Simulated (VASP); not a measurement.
# TaWN2 (Pnnm) in VASP: single point with PBE

Aim: the single point of TaWN2 with PBE.

Program: VASP 6.6.1. These are calculated values, not measurements. Logs are shortened: lines on timing, memory, paths and dates and some standing lists are left out, and cuts for length are marked.

### 1 The cell of the first run

Symmetry: Pnnm, No. 58, orthorhombic system. The conventional cell has a = 4.961 Å, b = 5.843 Å, c = 2.907 Å, α = 90.00°, β = 90.00°, γ = 90.00°. Within 3.0 Å of W (site symmetry 2/m) lie 6 N at 2.21 to 2.23 Å and 6 Ta at 2.88 to 2.92 Å and 2 W at 2.91 Å. Within 3.0 Å of Ta (site symmetry 2/m) lie 6 N at 2.21 to 2.22 Å and 6 W at 2.88 to 2.92 Å and 2 Ta at 2.91 Å. Within 3.0 Å of N (site symmetry m) lie 3 W at 2.21 to 2.23 Å and 3 Ta at 2.21 to 2.22 Å and 6 N at 2.88 to 2.91 Å.

### 2 Single point, PBE

Contents of INCAR:

```
  PREC = Accurate
  ENCUT = 600
  EDIFF = 1E-6
  ISMEAR = 0
  SIGMA = 0.1
  LREAL = F
  LASPH = T
  NELM = 120
  ALGO = Normal
  ISIF = 2
  LWAVE = F
  LCHARG = F
  GGA = PE
  NBANDS = 47
  GGA_COMPAT = F
```

Contents of KPOINTS:

```
regular mesh
0
Gamma
  12 8 6
```

Contents of POSCAR:

```
TaWN2
1.0
   -2.9068075153      0.0000000000      0.0000000000
    0.0000000000     -4.9612616985      0.0000000000
    0.0000000000      0.0000000000      5.8426276821
W Ta N
2 2 4
Direct
    0.5000000000      0.5000000000      0.0000000000
    0.0000000000      1.0000000000      0.5000000000
    0.0000000000      1.0000000000      0.0000000000
    0.5000000000      0.5000000000      0.5000000000
    0.5000000000      0.1619391740      0.2507200643
    0.0000000000      0.6619391740      0.2492799357
    1.0000000000      0.3380608260      0.7507200643
    0.5000000000      0.8380608260      0.7492799357
```

Potentials or basis: VASP PAW PBE potentials, release 64 (W_sv, Ta_sv_GW, N).

Launch:

```bash
$ cat potpaw_PBE.64/W_sv/POTCAR potpaw_PBE.64/Ta_sv_GW/POTCAR potpaw_PBE.64/N/POTCAR > POTCAR
$ mpirun -np 1 vasp_std > vasp.out
```

OUTCAR:

```text
PREC = Accurate
   ENCUT = 600
   EDIFF = 1E-6
   ISMEAR = 0
   LREAL = F
   LASPH = T
   NELM = 120
   ISIF = 2
   GGA = PE

 ion  position               nearest neighbor table
   1  0.500  0.500  0.000-   6 2.21   7 2.21   6 2.21   7 2.21   5 2.23   8 2.23   3 2.88   3 2.88
                             3 2.88   3 2.88   4 2.92   4 2.92
   2  0.000  0.000  0.500-   5 2.21   8 2.21   5 2.21   8 2.21   7 2.23   6 2.23   4 2.88   4 2.88
                             4 2.88   4 2.88   3 2.92   3 2.92
   3  0.000  0.000  0.000-   5 2.21   8 2.21   5 2.21   8 2.21   7 2.22   6 2.22   1 2.88   1 2.88
                             1 2.88   1 2.88   2 2.92   2 2.92
   4  0.500  0.500  0.500-   6 2.21   7 2.21   6 2.21   7 2.21   5 2.22   8 2.22   2 2.88   2 2.88
                             2 2.88   2 2.88   1 2.92   1 2.92
   5  0.500  0.162  0.251-   2 2.21   2 2.21   3 2.21   3 2.21   4 2.22   1 2.23
   6  0.000  0.662  0.249-   1 2.21   1 2.21   4 2.21   4 2.21   3 2.22   2 2.23
   7  0.000  0.338  0.751-   1 2.21   1 2.21   4 2.21   4 2.21   3 2.22   2 2.23
   8  0.500  0.838  0.749-   2 2.21   2 2.21   3 2.21   3 2.21   4 2.22   1 2.23

  LATTYP: Found a simple orthorhombic cell.
 ALAT       =     2.9068075153
 B/A-ratio  =     1.7067733836
 C/A-ratio  =     2.0099809332

  Lattice vectors:

 A1 = (  -2.9068075153,   0.0000000000,   0.0000000000)
 A2 = (   0.0000000000,  -4.9612616985,   0.0000000000)
 A3 = (   0.0000000000,   0.0000000000,   5.8426276821)

Analysis of symmetry for initial positions (statically):
=====================================================================
 Subroutine PRICEL returns:
 Original cell was already a primitive cell.

 Routine SETGRP: Setting up the symmetry group for a
 simple orthorhombic supercell.

 Subroutine GETGRP returns: Found  8 space group operations
 (whereof  4 operations were pure point group operations)
 out of a pool of  8 trial point group operations.

The static configuration has the point symmetry C_2h.
 The point group associated with its full space group is D_2h.

Analysis of symmetry for dynamics (positions and initial velocities):
=====================================================================
 Subroutine PRICEL returns:
 Original cell was already a primitive cell.

 Routine SETGRP: Setting up the symmetry group for a
 simple orthorhombic supercell.

 Subroutine GETGRP returns: Found  8 space group operations
 (whereof  4 operations were pure point group operations)
 out of a pool of  8 trial point group operations.

The dynamic configuration has the point symmetry C_2h.
 The point group associated with its full space group is D_2h.

 Subroutine INISYM returns: Found  8 space group operations
 (whereof  4 operations are pure point group operations),
 and found     1 'primitive' translations

----------------------------------------------------------------------------------------

                                     Primitive cell

  volume of cell :      84.2591

  direct lattice vectors                    reciprocal lattice vectors
    -2.906807515  0.000000000  0.000000000    -0.344020027  0.000000000  0.000000000
     0.000000000 -4.961261699  0.000000000     0.000000000 -0.201561631  0.000000000
     0.000000000  0.000000000  5.842627682     0.000000000  0.000000000  0.171155866

  length of vectors
     2.906807515  4.961261699  5.842627682     0.344020027  0.201561631  0.171155866

  position of ions in fractional coordinates (direct lattice)
     0.500000000  0.500000000  0.000000000
     0.000000000  0.000000000  0.500000000
     0.000000000  0.000000000  0.000000000
     0.500000000  0.500000000  0.500000000
     0.500000000  0.161939174  0.250720064
     0.000000000  0.661939174  0.249279936
     0.000000000  0.338060826  0.750720064
     0.500000000  0.838060826  0.749279936

  ion indices of the primitive-cell ions
   primitive index   ion index
                 1           1
                 2           2
                 3           3
                 4           4
                 5           5
                 6           6
                 7           7
                 8           8

----------------------------------------------------------------------------------------

 KPOINTS: regular mesh

Automatic generation of k-mesh.
 Grid dimensions read from file:
 generate k-points for:   12    8    6

 Generating k-lattice:

  Cartesian coordinates                     Fractional coordinates (reciprocal lattice)
    -0.028668336  0.000000000  0.000000000     0.083333333  0.000000000  0.000000000
     0.000000000 -0.025195204  0.000000000     0.000000000  0.125000000  0.000000000
     0.000000000  0.000000000  0.028525978     0.000000000  0.000000000  0.166666667

  Length of vectors
     0.028668336  0.025195204  0.028525978

  Shift w.r.t. Gamma in fractional coordinates (k-lattice)
     0.000000000  0.000000000  0.000000000

 Subroutine IBZKPT returns following result:
 ===========================================

 Found    140 irreducible k-points:

 Following reciprocal coordinates:
            Coordinates               Weight
  0.000000  0.000000  0.000000      1.000000
  0.083333  0.000000  0.000000      2.000000
  0.166667  0.000000  0.000000      2.000000
  0.250000  0.000000  0.000000      2.000000
  0.333333  0.000000  0.000000      2.000000
  0.416667  0.000000  0.000000      2.000000
[... 16 lines left out ...]
  0.083333  0.375000  0.000000      4.000000
  0.166667  0.375000  0.000000      4.000000
 [... further k-points ...]
   k-points           NKPTS =    140   k-points in BZ     NKDIM =    140   number of bands    NBANDS=     47
   number of dos      NEDOS =    301   number of ions     NIONS =      8
   total plane-waves  NPLWV =  46080
   dimension x,y,z NGX =    24 NGY =   40 NGZ =   48
   dimension x,y,z NGXF=    48 NGYF=   80 NGZF=   96
   ions per type =               2   2   4
   NGX,Y,Z   is equivalent  to a cutoff of  13.73, 13.40, 13.66 a.u.
   NGXF,Y,Z  is equivalent  to a cutoff of  27.45, 26.81, 27.32 a.u.
 SYSTEM =  unknown system
   PREC   = accura    normal or accurate (medium, high low for compatibility)
   ISTART =      0    job   : 0-new  1-cont  2-samecut
   ICHARG =      2    charge: 1-file 2-atom 10-const
   ISPIN  =      1    spin polarized calculation?
   LNONCOLLINEAR =      F non collinear calculations
   LSORBIT =      F    spin-orbit coupling
   LASPH  =      T    aspherical Exc in radial PAW
   ENCUT  =  600.0 eV  44.10 Ry    6.64 a.u.   5.81  9.91 11.67*2*pi/ulx,y,z
   NELM   =    120;   NELMIN=  2; NELMDL= -5     # of ELM steps
   EDIFF  = 0.1E-05   stopping-criterion for ELM
   LREAL  =      F    real-space projection
[... 7 lines left out ...]
   TEBEG  =    0.0;   TEEND  =   0.0 temperature during run
   PSTRESS=    0.0 pullay stress
   NELECT =      74.0000    total number of electrons
   NUPDOWN=      -1.0000    fix difference up-down
   EMIN   =  10.00;   EMAX   =-10.00  energy-range for DOS
   EFERMI =   0.00;   METHOD = LEGACY
   ISMEAR =     0;   SIGMA  =   0.10  broadening in eV -4-tet -1-fermi 0-gaus
   EFERMI_NEDOS =   21; number of points for ismear=-14 and -15
   IALGO  =     38    algorithm
   IMIX   =      4    mixing-type and parameters
     AMIX     =   0.40;   BMIX     =  1.00
     AMIX_MAG =   1.60;   BMIX_MAG =  1.00
  volume/ion in A,a.u.               =      10.53        71.08
  Fermi-wavevector in a.u.,A,eV,Ry     =   1.567761  2.962639 33.441415  2.457875
  Thomas-Fermi vector in A             =   2.669893
   LORBIT       =      0    0 simple, 1 ext, 2 COOP (PROOUT), +10 PAW based schemes
   GGA     = PE    functional components
   LHFCALC =     F    Hartree Fock is set to
   AEXX    =    0.0000 exact exchange contribution
   IVDW    =     0    specifies the selected vdW correction
   LEPSILON=     F    determine dielectric tensor
   LRPA    =     F    only Hartree local field effects (RPA)
 non-spin polarized calculation
 Gauss-broadening in eV      SIGMA  =   0.10
  energy-cutoff  :      600.00
  volume of cell :       84.26
 maximum number of plane-waves:      2848
 NGX is ok and might be reduce to    24
   NGX = 11   NGY = 19   NGZ = 23

 number of electron      74.0000003 magnetization

 Free energy of the ion-electron system (eV)
  ---------------------------------------------------
  ext. energy  EPLUGINS =         0.00000000
  ---------------------------------------------------
  free energy    TOTEN  =       -92.55154300 eV

  energy without entropy =      -92.53351963  energy(sigma->0) =      -92.54253131

 E-fermi :  12.4886     XC(G=0): -13.7748

 val. band max:       12.4721213307   @ k =   0.5000   0.0000   0.0000
 cond. band min:      12.4924925706   @ k =   0.3333   0.1250   0.1667
 fundamental gap:      0.0203712399
 Fermi energy:        12.4885538278

 k-point     1 :       0.0000    0.0000    0.0000
  band No.  band energies     occupation
      1     -62.4475      2.00000
      2     -62.4463      2.00000
      3     -56.2783      2.00000
      4     -56.2773      2.00000
      5     -26.9370      2.00000
      6     -26.8770      2.00000
[... 39 lines left out ...]
     46      16.6622      0.00000
     47      16.9854      0.00000

 k-point     2 :       0.0833    0.0000    0.0000
  band No.  band energies     occupation
      1     -62.4455      2.00000
      2     -62.4444      2.00000
      3     -56.2754      2.00000
      4     -56.2745      2.00000
      5     -26.9303      2.00000
      6     -26.8718      2.00000
[... 39 lines left out ...]
     46      15.9074      0.00000
     47      16.6743      0.00000

 k-point     3 :       0.1667    0.0000    0.0000
  band No.  band energies     occupation
      1     -62.4402      2.00000
      2     -62.4392      2.00000
      3     -56.2675      2.00000
      4     -56.2668      2.00000
      5     -26.9115      2.00000
      6     -26.8581      2.00000
[... 1039 lines left out ...]
     46      16.0180      0.00000
     47      16.1000      0.00000

 k-point    24 :       0.1667    0.3750    0.0000
  band No.  band energies     occupation
      1     -62.4398      2.00000
      2     -62.4394      2.00000
      3     -56.2675      2.00000
      4     -56.2672      2.00000
      5     -26.8925      2.00000
      6     -26.8715      2.00000
[... 39 lines left out ...]
     46      16.5393      0.00000
     47      16.5804      0.00000

 [... further k-points ...]

------------------------ aborting loop because EDIFF is reached ----------------------------------------

  FORCE on cell =-STRESS in cart. coord.  units (eV):
  Direction    XX          YY          ZZ          XY          YZ          ZX
  --------------------------------------------------------------------------------------
  -------------------------------------------------------------------------------------
  Total        0.3177111      0.2788704      0.3836319      0.0000000      0.0000000      0.0000000
  in kB        6.0412445      5.3026909      7.2947207      0.0000000      0.0000000      0.0000000
  external PRESSURE =       6.2128854 kB  Pullay stress =       0.0000000 kB

 VOLUME and BASIS-vectors are now :
 -----------------------------------------------------------------------------
  energy-cutoff  :      600.00
  volume of cell :       84.26
      direct lattice vectors                 reciprocal lattice vectors
    -2.906807515  0.000000000  0.000000000    -0.344020027  0.000000000  0.000000000
     0.000000000 -4.961261699  0.000000000     0.000000000 -0.201561631  0.000000000
     0.000000000  0.000000000  5.842627682     0.000000000  0.000000000  0.171155866

 POSITION                                       TOTAL-FORCE (eV/Angst)
 -----------------------------------------------------------------------------------
     -1.45340     -2.48063      0.00000         0.000000     -0.000000      0.000000
      0.00000      0.00000      2.92131         0.000000     -0.000000      0.000000
      0.00000      0.00000      0.00000         0.000000     -0.000000      0.000000
     -1.45340     -2.48063      2.92131         0.000000     -0.000000      0.000000
     -1.45340     -0.80342      1.46486         0.000000     -0.008861     -0.003145
      0.00000     -3.28405      1.45645         0.000000     -0.008861      0.003145
      0.00000     -1.67721      4.38618         0.000000      0.008861     -0.003145
     -1.45340     -4.15784      4.37776        -0.000000      0.008861      0.003145
 -----------------------------------------------------------------------------------
    total drift:                               -0.000000     -0.000000     -0.000000

  FREE ENERGIE OF THE ION-ELECTRON SYSTEM (eV)
  ---------------------------------------------------
  free  energy   TOTEN  =       -92.5515429951 eV

  energy  without entropy=      -92.5335196284  energy(sigma->0) =      -92.54253131
```

Run time: 5.2 min. Hardware: 1 thread of Intel Xeon 6975P-C (Granite Rapids), shared host; peak memory 0.65 GiB.

What came out:

```
Free energy            : -92.5515 eV
Pressure               : 0.6 GPa
Largest force          : 0.009 eV/Å
Band gap on the k mesh : zero (bands 37 and 38 overlap by 4.03 eV)
```

Forces in eV/Å, atoms in the order of the input:
```
W    0.000  0.000  0.000
W    0.000  0.000  0.000
Ta   0.000  0.000  0.000
Ta   0.000  0.000  0.000
N    0.000 -0.009 -0.003
N    0.000 -0.009  0.003
N    0.000  0.009 -0.003
N    0.000  0.009  0.003
```

Stress tensor (GPa, compression positive):
```
0.60 0.00 0.00
0.00 0.53 0.00
0.00 0.00 0.73
```

Levels at points of the mesh, in eV from the Fermi level:
```csv
k point,band 34,band 35,band 36,band 37,band 38,band 39,band 40,band 41
"(0.00, 0.00, 0.00)",-2.43,-2.31,-1.24,-0.90,-0.53,-0.05,1.62,1.85
"(0.50, 0.00, 0.00)",-1.49,-1.37,-1.37,-0.02,-0.02,0.28,0.28,3.21
"(0.00, 0.50, 0.00)",-3.49,-1.26,-1.26,0.31,0.31,0.75,0.75,1.74
"(0.50, 0.50, 0.00)",-3.17,-2.91,-2.91,1.82,1.82,3.04,3.04,3.80
"(0.00, 0.00, 0.50)",-2.90,-1.34,-1.34,-0.04,-0.04,0.40,0.40,3.16
"(0.50, 0.00, 0.50)",-1.96,-1.25,-1.25,0.14,0.14,1.02,1.02,2.79
"(0.00, 0.50, 0.50)",-2.76,-1.97,-1.97,0.13,0.13,0.46,0.46,0.94
"(0.50, 0.50, 0.50)",-3.03,-2.92,-2.92,2.74,2.74,3.54,3.54,3.60
```

Caveat: spin-orbit coupling is left out, which moves the levels of the heavy elements.

The gap in the log of VASP goes by the Fermi energy; the results here count the filled bands.